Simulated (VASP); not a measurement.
# A VASP study of ZrSe3 (LDA): structure first, properties next, part 2 of 7

Aim: relax ZrSe3, then compute properties on the relaxed cell. The start is a cell from a database of measured crystal structures.

VASP 6.6.1; LDA; plane waves and PAW (Zr_sv, Se).

Still holding for the runs below: The k-mesh is coarse for a metal.

So far. Step 2 (Relaxing cell and atoms (LDA)): It ends with a largest force of 0.008 eV/Å and a pressure of 0.03 GPa. The volume lies -7.3 % from that of the database's start, which holds the thermal and zero-point expansion of its experiment. LDA is known to overbind.

**3. Second relaxation**

The basis stayed that of the start cell while the cell moved. A rerun from the cell reached resets it; the error of the finite cutoff stays.

INCAR

```
SYSTEM = ZrSe3
PREC = Accurate
ENCUT = 400
EDIFF = 1E-06
NELM = 100
ISMEAR = 0
SIGMA = 0.05
LREAL = .FALSE.
ALGO = Normal
GGA = CA
NBANDS = 38
LASPH = .TRUE.
LORBIT = 11
LWAVE = .FALSE.
LCHARG = .FALSE.
KPAR = 4
IBRION = 2
NSW = 60
ISIF = 3
EDIFFG = -0.01
```

POSCAR

```
ZrSe3
1.0
    5.2910288191      0.0000000000      0.0723775322
    0.0000000000      3.6394842878      0.0000000000
   -1.0770627976      0.0000000000      9.1246278016
Zr Se
2 6
Direct
    0.2797387606      0.2500000000      0.6656053252
    0.7202612394      0.7500000000      0.3343946748
    0.7608514160      0.2500000000      0.5586157873
    0.2391485840      0.7500000000      0.4413842127
    0.4574537842      0.2500000000      0.1646723995
    0.5425462158      0.7500000000      0.8353276005
    0.9187810535      0.2500000000      0.1621993837
    0.0812189465      0.7500000000      0.8378006163
```

KPOINTS

```
Automatic mesh
0
Gamma
4 5 2
0 0 0
```

PAW data sets: Zr_sv and Se (LDA family, release 64).

On the command line:

```console
$ mpirun -np 4 vasp_std
```

The program printed:

```text
[... set-up lines as in an earlier step ...]
 entering main loop
       N       E                     dE             d eps       ncg     rms          rms(c)
DAV:   1     0.399259647740E+03    0.39926E+03   -0.24782E+04  1368   0.118E+03
DAV:   2    -0.187410694461E+02   -0.41800E+03   -0.40745E+03  1692   0.308E+02
DAV:   3    -0.523397163777E+02   -0.33599E+02   -0.33179E+02  2010   0.755E+01
DAV:   4    -0.546228932465E+02   -0.22832E+01   -0.22784E+01  2090   0.163E+01
DAV:   5    -0.547027869597E+02   -0.79894E-01   -0.79886E-01  1872   0.247E+00    0.220E+01
DAV:   6    -0.524573173719E+02    0.22455E+01   -0.72532E+00  1574   0.114E+01    0.934E+00
DAV:   7    -0.523249285001E+02    0.13239E+00   -0.90805E-01  1932   0.381E+00    0.357E+00
DAV:   8    -0.523134853986E+02    0.11443E-01   -0.12097E-01  1804   0.142E+00    0.716E-01
DAV:   9    -0.523120256084E+02    0.14598E-02   -0.10947E-02  1730   0.533E-01    0.323E-01
DAV:  10    -0.523118680447E+02    0.15756E-03   -0.24183E-03  1884   0.244E-01    0.712E-02
DAV:  11    -0.523118576388E+02    0.10406E-04   -0.23848E-04  1626   0.717E-02    0.229E-02
DAV:  12    -0.523118580645E+02   -0.42563E-06   -0.18997E-05  1690   0.193E-02    0.906E-03
DAV:  13    -0.523118582621E+02   -0.19763E-06   -0.15495E-06  1082   0.701E-03
   1 F= -.52311858E+02 E0= -.52310110E+02  d E =-.523119E+02
 curvature:   0.00 expect dE= 0.000E+00 dE for cont linesearch  0.000E+00
 trial: gam= 0.00000 g(F)=  0.137E-04 g(S)=  0.200E-04 ort = 0.000E+00 (trialstep = 0.100E+01)
 search vector abs. value=  0.337E-04
 reached required accuracy - stopping structural energy minimisation
```

Run time: 29 s. Hardware: 4 MPI ranks of AMD EPYC 7R43, shared host; peak memory 0.75 GiB.

Parts of OUTCAR (step 3):

```text
  LATTYP: Found a simple monoclinic cell.
 ALAT       =     5.2915238327
 B/A-ratio  =     0.6877951235
 C/A-ratio  =     1.7363572297
 COS(beta)  =    -0.1036305816

 Found     18 irreducible k-points:

   dimension x,y,z NGX =    36 NGY =   24 NGZ =   60
   dimension x,y,z NGXF=    72 NGYF=   48 NGZF=  120

   ENCUT  =  400.0 eV  29.40 Ry    5.42 a.u.   8.63  5.94 14.98*2*pi/ulx,y,z

   NELECT =      60.0000    total number of electrons

 E-fermi :   5.3938

 k-point     1 :       0.0000    0.0000    0.0000
  band No.  band energies     occupation
    ...
     25       4.4843      2.00000
     26       4.7897      2.00000
     27       4.8106      2.00000
     28       4.9647      2.00000
     29       5.3456      1.82754
     30       5.7682      0.00000
     31       6.2575      0.00000
     32       6.4998      0.00000
     33       8.3191      0.00000
     34       8.4889      0.00000
    ...

 k-point     2 :       0.2500    0.0000    0.0000
  band No.  band energies     occupation
    ...
     25       3.9142      2.00000
     26       4.3563      2.00000
     27       5.0619      2.00000
     28       5.0908      2.00000
     29       5.1340      2.00000
     30       5.6332      0.00000
     31       6.4299      0.00000
     32       6.6333      0.00000
     33       7.2861      0.00000
     34       7.5321      0.00000
    ...

  Total        0.0330570     -0.0005876     -0.0471780      0.0000000      0.0000000     -0.0014970
  in kB        0.3009384     -0.0053493     -0.4294916      0.0000000      0.0000000     -0.0136284
  external PRESSURE =      -0.0446342 kB  Pullay stress =       0.0000000 kB

 POSITION                                       TOTAL-FORCE (eV/Angst)
 -----------------------------------------------------------------------------------
      0.76321      0.90987      6.09365         0.001321      0.000000      0.004993
      3.45076      2.72961      3.10336        -0.001321      0.000000     -0.004993
      3.42402      0.90987      5.15223        -0.000008      0.000000     -0.001510
      0.78994      2.72961      4.04478         0.000008      0.000000      0.001510
      2.24304      0.90987      1.53568         0.002196      0.000000      0.007357
      1.97093      2.72961      7.66132        -0.002196      0.000000     -0.007357
      4.68660      0.90987      1.54651         0.003632      0.000000      0.006363
     -0.47263      2.72961      7.65050        -0.003632      0.000000     -0.006363
 -----------------------------------------------------------------------------------
    total drift:                               -0.000000     -0.000000      0.000000

  FREE ENERGIE OF THE ION-ELECTRON SYSTEM (eV)
  ---------------------------------------------------
  free  energy   TOTEN  =       -52.3118582621 eV

  energy  without entropy=      -52.3083626174  energy(sigma->0) =      -52.31011044

 total charge
# of ion       s       p       d       tot
------------------------------------------
    1        2.161   5.998   1.615   9.774
    2        2.161   5.998   1.615   9.774
    3        1.455   2.402   0.035   3.892
    4        1.455   2.402   0.035   3.892
    5        1.497   2.285   0.052   3.834
    6        1.497   2.285   0.052   3.834
    7        1.498   2.283   0.050   3.832
    8        1.498   2.283   0.050   3.832
--------------------------------------------------
tot         13.224  25.937   3.503  42.664

[... 6 parts as in an earlier step ...]

[... 6 further parts left out ...]
```

Little changed from the start: no atom moved by 0.005 Å and no cell edge by 0.1 %.

Numbers from this step:

```
free energy (TOTEN)             : -52.3119 eV
energy at zero smearing         : -52.3101 eV
pressure                        : -0.004463 GPa
SCF cycles over all ionic steps : 13
```

It ends with a largest force of 0.008 eV/Å and a pressure of 0.00 GPa. The volume moved by under 0.01 %: the run met its threshold at the first step.

**4. Single point with fields (LDA)**

A single point on the relaxed cell gives a clean self-consistent state, with density, ELF and potential written out.

INCAR, as its differences from that of step 3:

```diff
@@ -14,7 +14,5 @@
 LWAVE = .FALSE.
-LCHARG = .FALSE.
-KPAR = 4
-IBRION = 2
-NSW = 60
-ISIF = 3
-EDIFFG = -0.01
+LCHARG = .TRUE.
+ISIF = 2
+LELF = .TRUE.
+LVHAR = .TRUE.
```

POSCAR is that of step 3.

KPOINTS is that of step 3.

On the command line:

```console
$ mpirun -np 4 vasp_std
```

The program printed:

```text
[banner, memory and clock lines left out]
running    4 mpi-ranks, on    1 nodes
 distrk:  each k-point on    4 cores,    1 groups
 distr:  one band on    1 cores,    4 groups

 POSCAR found type information on POSCAR ZrSe
 POSCAR found :  2 types and       8 ions
 LDA part: xc-table for (Slater(with rela. corr.)+CA(PZ))
 , standard interpolation
|                                                                             |
|           W    W    AA    RRRRR   N    N  II  N    N   GGGG   !!!           |
|           W    W   A  A   R    R  NN   N  II  NN   N  G    G  !!!           |
|           W    W  A    A  R    R  N N  N  II  N N  N  G       !!!           |
|           W WW W  AAAAAA  RRRRR   N  N N  II  N  N N  G  GGG   !            |
|           WW  WW  A    A  R   R   N   NN  II  N   NN  G    G                |
|           W    W  A    A  R    R  N    N  II  N    N   GGGG   !!!           |
|                                                                             |
|     The number of bands has been changed from the values supplied in        |
|     The orbitals not found in the WAVECAR file will be initialized with     |
|     random numbers, which is usually adequate. For correlated               |
|     calculations, however, you should redo the groundstate calculation.     |
|     I found NBANDS = 38. Now, NBANDS = 40.                                  |
|                                                                             |

 POSCAR, INCAR and KPOINTS ok, starting setup
 FFT: planning ... GRIDC
 FFT: planning ... GRID_SOFT
 FFT: planning ... GRID
 WAVECAR not read
 entering main loop
       N       E                     dE             d eps       ncg     rms          rms(c)
DAV:   1     0.380122323960E+03    0.38012E+03   -0.24850E+04  1472   0.112E+03
DAV:   2    -0.209966832372E+02   -0.40112E+03   -0.38870E+03  1776   0.289E+02
DAV:   3    -0.525813674898E+02   -0.31585E+02   -0.31227E+02  2088   0.704E+01
DAV:   4    -0.546375561101E+02   -0.20562E+01   -0.20514E+01  2208   0.148E+01
DAV:   5    -0.547030311078E+02   -0.65475E-01   -0.65470E-01  1944   0.219E+00    0.220E+01
DAV:   6    -0.524615082940E+02    0.22415E+01   -0.58916E+00  1696   0.108E+01    0.930E+00
DAV:   7    -0.523266725460E+02    0.13484E+00   -0.88422E-01  2032   0.363E+00    0.363E+00
DAV:   8    -0.523136234443E+02    0.13049E-01   -0.11939E-01  1896   0.141E+00    0.780E-01
DAV:   9    -0.523120960005E+02    0.15274E-02   -0.12633E-02  1824   0.557E-01    0.334E-01
DAV:  10    -0.523118577771E+02    0.23822E-03   -0.26982E-03  1928   0.245E-01    0.957E-02
DAV:  11    -0.523118595721E+02   -0.17950E-05   -0.32977E-04  1720   0.778E-02    0.335E-02
DAV:  12    -0.523118580936E+02    0.14785E-05   -0.18835E-05  1976   0.164E-02    0.123E-02
DAV:  13    -0.523118583471E+02   -0.25345E-06   -0.32958E-06  1568   0.101E-02
   1 F= -.52311858E+02 E0= -.52310110E+02  d E =-.349580E-02
```

It took 29 s on 4 MPI ranks; peak memory 0.49 GiB.

Parts of OUTCAR (step 4):

```text
 Found     18 irreducible k-points:

   k-points           NKPTS =     18   k-points in BZ     NKDIM =     18   number of bands    NBANDS=     40

   NELECT =      60.0000    total number of electrons

 E-fermi :   5.3939

 k-point     1 :       0.0000    0.0000    0.0000
  band No.  band energies     occupation
    ...
     25       4.4843      2.00000
     26       4.7898      2.00000
     27       4.8107      2.00000
     28       4.9647      2.00000
     29       5.3456      1.82745
     30       5.7682      0.00000
     31       6.2575      0.00000
     32       6.4998      0.00000
     33       8.3191      0.00000
     34       8.4890      0.00000
    ...

 k-point     2 :       0.2500    0.0000    0.0000
  band No.  band energies     occupation
    ...
     25       3.9142      2.00000
     26       4.3564      2.00000
     27       5.0619      2.00000
     28       5.0909      2.00000
     29       5.1340      2.00000
     30       5.6332      0.00000
     31       6.4299      0.00000
     32       6.6333      0.00000
     33       7.2862      0.00000
     34       7.5321      0.00000
    ...

  Total        0.0361650      0.0025095     -0.0456743      0.0000000      0.0000000     -0.0014536
  in kB        0.3292330      0.0228455     -0.4158020      0.0000000      0.0000000     -0.0132334
  external PRESSURE =      -0.0212411 kB  Pullay stress =       0.0000000 kB

 POSITION                                       TOTAL-FORCE (eV/Angst)
 -----------------------------------------------------------------------------------
      0.76321      0.90987      6.09365         0.001334     -0.000000      0.004792
      3.45076      2.72961      3.10336        -0.001334     -0.000000     -0.004792
      3.42402      0.90987      5.15223         0.000000     -0.000000     -0.001426
      0.78994      2.72961      4.04478        -0.000000      0.000000      0.001426
      2.24304      0.90987      1.53568         0.002099     -0.000000      0.007182
      1.97093      2.72961      7.66132        -0.002099     -0.000000     -0.007182
      4.68660      0.90987      1.54651         0.003739     -0.000000      0.006203
     -0.47263      2.72961      7.65050        -0.003739     -0.000000     -0.006203
 -----------------------------------------------------------------------------------
    total drift:                               -0.000000     -0.000000      0.000000

  FREE ENERGIE OF THE ION-ELECTRON SYSTEM (eV)
  ---------------------------------------------------
  free  energy   TOTEN  =       -52.3118583471 eV

  energy  without entropy=      -52.3083625437  energy(sigma->0) =      -52.31011045

[... 9 parts as in an earlier step ...]

[... 5 further parts left out ...]
```

Numbers from this step:

* SCF cycles: 13
* bands: 40
* pressure: -0.002124 GPa

Valence electrons inside each PAW sphere by angular momentum. Sphere charges, by row:

| atom | s (e) | p (e) | d (e) | tot (e) |
| --- | --- | --- | --- | --- |
| Zr1 | 2.161 | 5.998 | 1.615 | 9.774 |
| Zr2 | 2.161 | 5.998 | 1.615 | 9.774 |
| Se3 | 1.455 | 2.402 | 0.035 | 3.892 |
| Se4 | 1.455 | 2.402 | 0.035 | 3.892 |
| Se5 | 1.497 | 2.285 | 0.052 | 3.834 |
| Se6 | 1.497 | 2.285 | 0.052 | 3.834 |
| Se7 | 1.498 | 2.283 | 0.05 | 3.832 |
| Se8 | 1.498 | 2.283 | 0.05 | 3.832 |

Valence density in the ac plane at fractional y = 0.250, with atoms of Zr and Se within 0.2 Å of it. It is the smooth field of the valence electrons, not physical close to the nuclei.

Ten steps, logarithmic in the rise over the least value, from '0' (-0.3 e/Å³) to '9' (5.4 e/Å³), each cell a mean:
```
444444444444444
444444444444444
444444444444444
444444444444444
444454444444444
445676554444444
456898754444444
458999754555555
557999755566665
556787655665566
545555455650466
444444445666665
444444445566654
444444444555544
444444444444444
444444444444444
544444555544555
554445666555566
655456666655666
665556436656643
665566556656655
654456666555666
544445555445555
444444444444444
```
Columns run along a (5.3 Å), rows up along c (9.2 Å). Atoms in or near the plane, at fractional coordinates: Zr at (0.28, 0.67), Se at (0.76, 0.56), Se at (0.46, 0.16), Se at (0.92, 0.16).

Electrostatic potential energy in the ac plane at fractional y = 0.250, with atoms of Zr and Se within 0.2 Å of it. With pseudopotentials it is smooth inside the atoms' cores, unlike the true potential.

Ten even steps from '0' (-54 eV) to '9' (5 eV), each cell a mean:
```
999999999999999
999999999999999
999999999999999
999999999999999
999888899999999
997534689999999
984000379999999
861000168998899
861000278853368
874112688601027
988667898403117
999999998500048
999999999865689
999999999998999
999999999999999
999999999999999
999999999999999
789998657899866
279984101688410
058871120486112
168971111686111
589985225898412
999998888999878
999999999999999
```
Columns run along a (5.3 Å; values clipped at the 3rd and 97th percentile), rows up along c (9.2 Å). Atoms in or near the plane, at fractional coordinates: Zr at (0.28, 0.67), Se at (0.76, 0.56), Se at (0.46, 0.16), Se at (0.92, 0.16).

ELF in the ac plane at fractional y = 0.250, with atoms of Zr and Se within 0.2 Å of it. It is the smooth field of the valence electrons, not physical close to the nuclei.

Ten even steps from '_' (0.01) to '@' (0.91), each cell a mean:
```
________________________....__
______________________________
______________________________
......________....____________
......________......__________
__....==++==::....____________
__..++%%%%%%**..__..::------..
..::##%%##%%##::::++##%%%%##++
==--##%%%%%%**::++@@@@@@@@@@@@
++::==####**----%%@@@@##%%@@@@
++....::::....--%%@@##++**%%@@
--..__....__..--**%%%%##%%%%##
..__........__..==##@@@@%%##==
______....______::++##%%##==..
________________..::--==--..__
..__________..::--::....::::::
**--..__..--**####++::::++####
%%**::..--##%%@@%%**--==##%%@@
%%##==::**%%%%%%%%##++++##%%%%
%%%%++==%%%%##++**##****##++**
@@%%====%%@@%%######**######%%
@@##----%%@@@@@@%%**++##@@@@@@
%%++..::##@@@@@@##==--**%%@@@@
==..____::++**++--....--++##**
```
Columns run along a (5.3 Å), rows up along c (9.2 Å). Atoms in or near the plane, at fractional coordinates: Zr at (0.28, 0.67), Se at (0.76, 0.56), Se at (0.46, 0.16), Se at (0.92, 0.16).

In this run the pressure is 0.00 GPa, small enough to go on.

(Continued in part 3 of 7.)

[Lines on the potential files, build, host, timing and source positions are cut from VASP's logs without a mark.]

[Logs are printed without paths, hosts, clocks, repeated set-up lines and the standing remarks that a program may print on its own settings, such as how far it seeks lower states.]

[Hosts, paths, dates, database ids (printed as entryN), source tags and the programs' standing remarks are cut or masked in the printed files.]

[A measured line is paired with the nearest computed mode of its activity, which favours agreement.]

[In band tables of VASP the shares of atoms and orbitals are scaled to a sum of 1 inside the atoms' spheres.]
